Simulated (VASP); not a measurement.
Here is a VASP 6.6.1 calculation.

Contents of run.py:

```python
from ase.calculators.vasp import Vasp
from ase.dft.bandgap import bandgap
from ase.io import read

atoms = read('K2CuBr2F2.cif', primitive_cell=True, subtrans_included=False)
calc = Vasp(
    directory='calc',
    xc='revpbe',
    pp='PBE',
    setups='recommended',
    prec='Accurate',
    encut=520,
    ediff=1e-07,
    ismear=-1,
    sigma=0.05,
    lreal=False,
    lasph=True,
    nelm=100,
    algo='Fast',
    isif=2,
    lwave=False,
    lcharg=True,
    ivdw=12,
    lelf=True,
    lvhar=True,
    kpts=[5, 5, 4],
    gamma=True,
    nbands=38,
)
atoms.calc = calc

print('energy (eV):', atoms.get_potential_energy())
print('free energy (eV):', atoms.get_potential_energy(force_consistent=True))
print('forces (eV/A):')
print(atoms.get_forces())
print('stress (eV/A^3, Voigt):', atoms.get_stress())
print('Fermi level (eV):', calc.get_fermi_level())
gap, top, bottom = bandgap(calc)
print('band gap (eV):', gap, 'from (spin, k, band)', top, 'to', bottom)
```

Contents of K2CuBr2F2.cif:

```cif
data_K2CuBr2F2
_cell_length_a 4.96133506
_cell_length_b 4.96133506
_cell_length_c 6.54519170
_cell_angle_alpha 90.00000000
_cell_angle_beta 90.00000000
_cell_angle_gamma 90.00000000
_space_group_name_H-M_alt 'P4/mmm'
_space_group_name_Hall '-P 4 2'
_space_group_IT_number 123
loop_
_space_group_symop_operation_xyz
'x,y,z'
'-x,-y,-z'
'-y,x,z'
'y,-x,-z'
'-x,-y,z'
'x,y,-z'
'y,-x,z'
'-y,x,-z'
'x,-y,-z'
'-x,y,z'
'-y,-x,-z'
'y,x,z'
'-x,y,-z'
'x,-y,z'
'y,x,-z'
'-y,-x,z'
loop_
_atom_site_label
_atom_site_type_symbol
_atom_site_symmetry_multiplicity
_atom_site_Wyckoff_symbol
_atom_site_fract_x
_atom_site_fract_y
_atom_site_fract_z
_atom_site_occupancy
Br1 Br 2 f 0.5000000000 0.0000000000 0.0000000000 1
Cu1 Cu 1 a 0.0000000000 0.0000000000 0.0000000000 1
K1 K 2 e 0.5000000000 0.0000000000 0.5000000000 1
F1 F 1 d 0.5000000000 0.5000000000 0.5000000000 1
F2 F 1 b 0.0000000000 0.0000000000 0.5000000000 1
```

Potentials or basis: VASP PAW PBE potentials, release 64 (Br, Cu, K_sv, F).

Run with:

```console
$ python run.py
```

(1) Estimate the pressure.

(2) What does it give for the band gap on the k mesh?

(3) What does it give for the dispersion energy per atom?

## Answers

(1) 1.6 GPa.

(2) none (metal or under the smearing width).

(3) -0.369 eV.

Caveat: the PAW data sets were made with another functional, which shifts forces and pressure a little; an odd number of electrons without spin polarisation forces a metal; a magnetic or distorted state may lie lower; the run has no spin polarisation; semilocal functionals often make such compounds metallic where correlation or magnetic order opens a gap, which also shifts bond lengths; pairwise dispersion overbinds metals, which lowers pressure and volume.

Cost: the revPBE+D3(BJ) single point behind this (7 atoms in its input) took 5.6 min of wall time on one MPI rank of Intel Xeon Platinum 8375C (Ice Lake). The host was shared, so the time is rough.
